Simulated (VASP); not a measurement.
# Ti11Nb4 (a cell with a defect) in VASP: single point with PBEsol

Aim: the single point of Ti11Nb4 (a cell with a defect) with PBEsol.

All numbers are computed with VASP 6.6.1; they aren't measurements. Logs are shortened: lines on timing, memory, paths and dates and some standing lists are left out, and cuts for length are marked.

## Step 1: The cell of the first run

The cell holds a defect, 15 atoms: a = 8.267 Å, b = 8.267 Å, c = 4.133 Å, α = 90.00°, β = 90.00°, γ = 90.00°.

## Step 2: Single point, PBEsol

INCAR reads:

```
SYSTEM = Ti11Nb4
PREC     = Accurate       ! precision mode
ENCUT    = 400            ! plane-wave cutoff, eV
EDIFF    = 1E-6           ! SCF threshold, eV
ISMEAR   = 0              ! smearing method
SIGMA    = 0.1            ! smearing width, eV
LREAL    = .False.        ! projectors in reciprocal space
LASPH    = .True.         ! aspherical terms in the spheres
NELM     = 120            ! most SCF steps
ALGO     = Normal         ! electronic algorithm
ISIF     = 2              ! what is computed and relaxed
LWAVE    = .False.        ! write WAVECAR
LCHARG   = .False.        ! write CHGCAR
GGA      = PS             ! functional
NBANDS   = 105            ! bands
GGA_COMPAT= .False.
```

KPOINTS reads:

```
Automatic mesh
0
Gamma
  2 2 4
  0 0 0
```

POSCAR reads:

```
Ti11Nb4
1.0
    8.2668660000      0.0000000000      0.0000000000
    0.0000000000      8.2668660000      0.0000000000
    0.0000000000      0.0000000000      4.1334330000
Ti Nb
11 4
Direct
    0.2462369647      0.0025172353      0.5000000000
    0.2530760815      0.2500000000      0.0000000000
    0.0000000000      0.7500000000      0.5000000000
    0.2462369647      0.4974827647      0.5000000000
    0.2520722446      0.7500000000      0.0000000000
    0.5000000000      0.2500000000      0.5000000000
    0.7537630353      0.0025172353      0.5000000000
    0.7469239185      0.2500000000      0.0000000000
    0.5000000000      0.7500000000      0.5000000000
    0.7537630353      0.4974827647      0.5000000000
    0.7479277554      0.7500000000      0.0000000000
    0.0000000000     -0.0118131227      0.0000000000
    0.0000000000      0.5118131227      0.0000000000
    0.5000000000     -0.0001278676      0.0000000000
    0.5000000000      0.5001278676      0.0000000000
```

Potentials or basis: VASP PAW PBE potentials, release 64 (Ti_sv, Nb_sv).

Launch:

```
$ cat potpaw_PBE.64/Ti_sv/POTCAR potpaw_PBE.64/Nb_sv/POTCAR > POTCAR
$ mpirun -np 1 vasp_std > vasp.out
```

OUTCAR:

```text
SYSTEM = Ti11Nb4
   PREC = Accurate
   ENCUT = 400
   EDIFF = 1E-6
   ISMEAR = 0
   LREAL = .False.
   LASPH = .True.
   NELM = 120
   ISIF = 2
   GGA = PS

 ion  position               nearest neighbor table
   1  0.246  0.003  0.500-  12 2.90  12 2.90   2 2.91   2 2.91   3 2.92  14 2.94  14 2.94
   2  0.253  0.250  0.000-   6 2.90   6 2.90  15 2.91  14 2.91   1 2.91   1 2.91   4 2.91   4 2.91

   3  0.000  0.750  0.500-  12 2.85  13 2.85  12 2.85  13 2.85   1 2.92   4 2.92   7 2.92  10 2.92

   4  0.246  0.497  0.500-  13 2.90  13 2.90   2 2.91   2 2.91   3 2.92  15 2.94  15 2.94
   5  0.252  0.750  0.000-  12 2.87  13 2.87  14 2.91  15 2.91   9 2.91   9 2.91
   6  0.500  0.250  0.500-   2 2.90   8 2.90   2 2.90   8 2.90  14 2.92  15 2.92  14 2.92  15 2.92

   7  0.754  0.003  0.500-  12 2.90  12 2.90   8 2.91   8 2.91   3 2.92  14 2.94  14 2.94
   8  0.747  0.250  0.000-   6 2.90   6 2.90  15 2.91  14 2.91  10 2.91   7 2.91   7 2.91  10 2.91

   9  0.500  0.750  0.500-   5 2.91  11 2.91   5 2.91  11 2.91  14 2.92  15 2.92  14 2.92  15 2.92

  10  0.754  0.497  0.500-  13 2.90  13 2.90   8 2.91   8 2.91   3 2.92  15 2.94  15 2.94
  11  0.748  0.750  0.000-  12 2.87  13 2.87  14 2.91  15 2.91   9 2.91   9 2.91
  12  0.000  0.988  0.000-   3 2.85   3 2.85  11 2.87   5 2.87   1 2.90   1 2.90   7 2.90   7 2.90

  13  0.000  0.512  0.000-   3 2.85   3 2.85  11 2.87   5 2.87   4 2.90  10 2.90   4 2.90  10 2.90

  14  0.500  1.000  0.000-   2 2.91   8 2.91   5 2.91  11 2.91   9 2.92   9 2.92   6 2.92   6 2.92
                             1 2.94   7 2.94   7 2.94   1 2.94
  15  0.500  0.500  0.000-   2 2.91   8 2.91   5 2.91  11 2.91   9 2.92   9 2.92   6 2.92   6 2.92
                             4 2.94  10 2.94   4 2.94  10 2.94

  LATTYP: Found a simple tetragonal cell.
 ALAT       =     8.2668660000
 C/A-ratio  =     0.5000000000

  Lattice vectors:

 A1 = (   8.2668660000,   0.0000000000,   0.0000000000)
 A2 = (   0.0000000000,   8.2668660000,   0.0000000000)
 A3 = (   0.0000000000,   0.0000000000,   4.1334330000)

Analysis of symmetry for initial positions (statically):
=====================================================================
 Subroutine PRICEL returns:
 Original cell was already a primitive cell.

 Routine SETGRP: Setting up the symmetry group for a
 simple tetragonal supercell.

 Subroutine GETGRP returns: Found  8 space group operations
 (whereof  4 operations were pure point group operations)
 out of a pool of 16 trial point group operations.

The static configuration has the point symmetry C_2v.
 The point group associated with its full space group is D_2h.

Analysis of symmetry for dynamics (positions and initial velocities):
=====================================================================
[... 146 lines left out ...]
  Fermi-wavevector in a.u.,A,eV,Ry     =   1.419112  2.681732 27.400469  2.013878
  Thomas-Fermi vector in A             =   2.540166
   LORBIT       =      0    0 simple, 1 ext, 2 COOP (PROOUT), +10 PAW based schemes
   GGA     = PS    functional components
   LHFCALC =     F    Hartree Fock is set to
   AEXX    =    0.0000 exact exchange contribution
   IVDW    =     0    specifies the selected vdW correction
   LEPSILON=     F    determine dielectric tensor
   LRPA    =     F    only Hartree local field effects (RPA)
 non-spin polarized calculation
 Gauss-broadening in eV      SIGMA  =   0.10
  energy-cutoff  :      400.00
  volume of cell :      282.48
 maximum number of plane-waves:      5150
 NGX is ok and might be reduce to    54
   NGX = 27   NGY = 27   NGZ = 13

 number of electron     184.0000017 magnetization

 Free energy of the ion-electron system (eV)
  ---------------------------------------------------
  ext. energy  EPLUGINS =         0.00000000
  ---------------------------------------------------
  free energy    TOTEN  =      -131.71571857 eV

  energy without entropy =     -131.60342636  energy(sigma->0) =     -131.65957247

 E-fermi :   8.1900     XC(G=0): -11.5004

 val. band max:        8.1861517262   @ k =   0.0000   0.0000   0.2500
 cond. band min:       8.1929514965   @ k =   0.5000   0.5000   0.0000
 fundamental gap:      0.0067997703
 Fermi energy:         8.1899759480

 k-point     1 :       0.0000    0.0000    0.0000
  band No.  band energies     occupation
      1     -48.4096      2.00000
      2     -48.3931      2.00000
      3     -48.3725      2.00000
      4     -48.3707      2.00000
      5     -48.3397      2.00000
      6     -48.3260      2.00000
[... 1273 lines left out ...]
    103       8.7152      0.00000
    104       8.7381      0.00000
 [bands above 104 left out]

------------------------ aborting loop because EDIFF is reached ----------------------------------------

  FORCE on cell =-STRESS in cart. coord.  units (eV):
  Direction    XX          YY          ZZ          XY          YZ          ZX
  --------------------------------------------------------------------------------------
  -------------------------------------------------------------------------------------
  Total      -15.2042433    -13.3038982    -13.2993612      0.0000000      0.0000000      0.0000000
  in kB      -86.2348269    -75.4565244    -75.4307916      0.0000000      0.0000000      0.0000000
  external PRESSURE =     -79.0407143 kB  Pullay stress =       0.0000000 kB

 VOLUME and BASIS-vectors are now :
 -----------------------------------------------------------------------------
  energy-cutoff  :      400.00
  volume of cell :      282.48
      direct lattice vectors                 reciprocal lattice vectors
     8.266866000  0.000000000  0.000000000     0.120964825  0.000000000  0.000000000
     0.000000000  8.266866000  0.000000000     0.000000000  0.120964825  0.000000000
     0.000000000  0.000000000  4.133433000     0.000000000  0.000000000  0.241929650

 POSITION                                       TOTAL-FORCE (eV/Angst)
 -----------------------------------------------------------------------------------
      2.03561      0.02081      2.06672        -0.006342      0.005342      0.000000
      2.09215      2.06672      0.00000         0.001432     -0.000000      0.000000
      0.00000      6.20015      2.06672         0.000000     -0.000000      0.000000
      2.03561      4.11262      2.06672        -0.006342     -0.005342      0.000000
      2.08385      6.20015      0.00000         0.004359     -0.000000      0.000000
      4.13343      2.06672      2.06672         0.000000     -0.000000      0.000000
      6.23126      0.02081      2.06672         0.006342      0.005342      0.000000
      6.17472      2.06672      0.00000        -0.001432     -0.000000      0.000000
      4.13343      6.20015      2.06672         0.000000     -0.000000      0.000000
      6.23126      4.11262      2.06672         0.006342     -0.005342      0.000000
      6.18302      6.20015      0.00000        -0.004359     -0.000000      0.000000
      0.00000      8.16921      0.00000         0.000000     -0.009372      0.000000
      0.00000      4.23109      0.00000         0.000000      0.009372      0.000000
      4.13343      8.26581      0.00000         0.000000     -0.000908      0.000000
      4.13343      4.13449      0.00000         0.000000      0.000908      0.000000
 -----------------------------------------------------------------------------------
    total drift:                                0.000000     -0.000000      0.000000

  FREE ENERGIE OF THE ION-ELECTRON SYSTEM (eV)
  ---------------------------------------------------
  free  energy   TOTEN  =      -131.7157185733 eV

  energy  without entropy=     -131.6034263645  energy(sigma->0) =     -131.65957247
```

stdout:

```text
POSCAR found type information on POSCAR TiNb
 POSCAR found :  2 types and      15 ions
 scaLAPACK will be used
 -----------------------------------------------------------------------------
|                                                                             |
|                                                                             |
|     You enforced a specific xc type in the INCAR file but a different       |
|     I HOPE YOU KNOW WHAT YOU ARE DOING!                                     |
|                                                                             |
 -----------------------------------------------------------------------------

 LDA part: xc-table for (Slater+PW92), standard interpolation
 POSCAR, INCAR and KPOINTS ok, starting setup
 FFT: planning ... GRIDC
 FFT: planning ... GRID_SOFT
 FFT: planning ... GRID
 WAVECAR not read
 entering main loop
```

It took 9.6 min on 1 thread of Intel Xeon Platinum 8488C (Sapphire Rapids), shared host; peak memory 0.36 GiB.

Results:

| Item | Value |
| --- | --- |
| Free energy | -131.7157 eV |
| Pressure | -7.9 GPa |
| Largest force | 0.009 eV/Å |
| Band gap on the k mesh | zero (bands 92 and 93 overlap by 0.38 eV) |

Forces in eV/Å, atoms in the order of the input:
```
Ti  -0.006  0.005  0.000
Ti   0.001  0.000  0.000
Ti   0.000  0.000  0.000
Ti  -0.006 -0.005  0.000
Ti   0.004  0.000  0.000
Ti   0.000  0.000  0.000
Ti   0.006  0.005  0.000
Ti  -0.001  0.000  0.000
Ti   0.000  0.000  0.000
Ti   0.006 -0.005  0.000
Ti  -0.004  0.000  0.000
Nb   0.000 -0.009  0.000
Nb   0.000  0.009  0.000
Nb   0.000 -0.001  0.000
Nb   0.000  0.001  0.000
```

Levels at points of the mesh, in eV from the Fermi level:
| k point | band 90 | band 91 | band 92 | band 93 | band 94 | band 95 |
| --- | --- | --- | --- | --- | --- | --- |
| (0.00, 0.00, 0.00) | -0.52 | -0.30 | -0.26 | -0.25 | -0.25 | -0.24 |
| (0.50, 0.00, 0.00) | -0.33 | -0.30 | -0.29 | -0.01 | 0.12 | 0.15 |
| (0.00, 0.50, 0.00) | -0.58 | -0.55 | -0.20 | -0.20 | 0.11 | 0.19 |
| (0.50, 0.50, 0.00) | 0.00 | 0.01 | 0.13 | 0.37 | 0.43 | 0.43 |
| (0.00, 0.00, 0.50) | -0.20 | -0.19 | -0.10 | -0.07 | -0.06 | 0.14 |
| (0.50, 0.00, 0.50) | -0.03 | 0.01 | 0.06 | 0.11 | 0.15 | 0.18 |
| (0.00, 0.50, 0.50) | -0.07 | -0.06 | 0.01 | 0.02 | 0.07 | 0.09 |
| (0.50, 0.50, 0.50) | -0.32 | -0.24 | -0.05 | 0.08 | 0.11 | 0.18 |

Caveat: the k points lie up to 0.38 Å⁻¹ apart; the PAW data sets were made with another functional, which shifts forces and pressure a little.
